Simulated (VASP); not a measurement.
Here is a VASP 6.6.1 calculation.

The input INCAR:

```
PREC = Accurate
ENCUT = 520
EDIFF = 1E-6
ISMEAR = 0
SIGMA = 0.15
LREAL = F
LASPH = T
NELM = 80
ALGO = Fast
ISIF = 2
LWAVE = F
LCHARG = F
GGA = PS
NBANDS = 21
```

The input KPOINTS:

```
Automatic mesh
0
Gamma
  16 16 16
```

The input POSCAR:

```
InRh
1.0
    3.1960000000      0.0000000000      0.0000000000
    0.0000000000      3.1960000000      0.0000000000
    0.0000000000      0.0000000000      3.1960000000
In Rh
1 1
Direct
    0.5000000000      0.5117334168      0.5000000000
    0.0000000000      0.0000000000      0.0000000000
```

Potentials or basis: VASP PAW PBE potentials, release 64 (In_d, Rh_pv).

Run with:

```sh
$ cat potpaw_PBE.64/In_d/POTCAR potpaw_PBE.64/Rh_pv/POTCAR > POTCAR
$ mpirun -np 1 vasp_std > vasp.out
```

Task: What does it give for the largest force?

Result: 0.233 eV/Å.

Task: Predict the pressure.

Result: -0.8 GPa.

Task: What does it give for the band gap on the k mesh?

Result: None (metal or under the smearing width).

Stress tensor (GPa, compression positive):
```
-0.73  0.00  0.00
 0.00 -0.83  0.00
 0.00  0.00 -0.73
```

Caveat: the PAW data sets were made with another functional, which shifts forces and pressure a little.

Cost: the PBEsol single point behind this (2 atoms in its input) took 2.1 min of wall time on one MPI rank of Intel Xeon 6975P-C. The host was shared with other jobs.
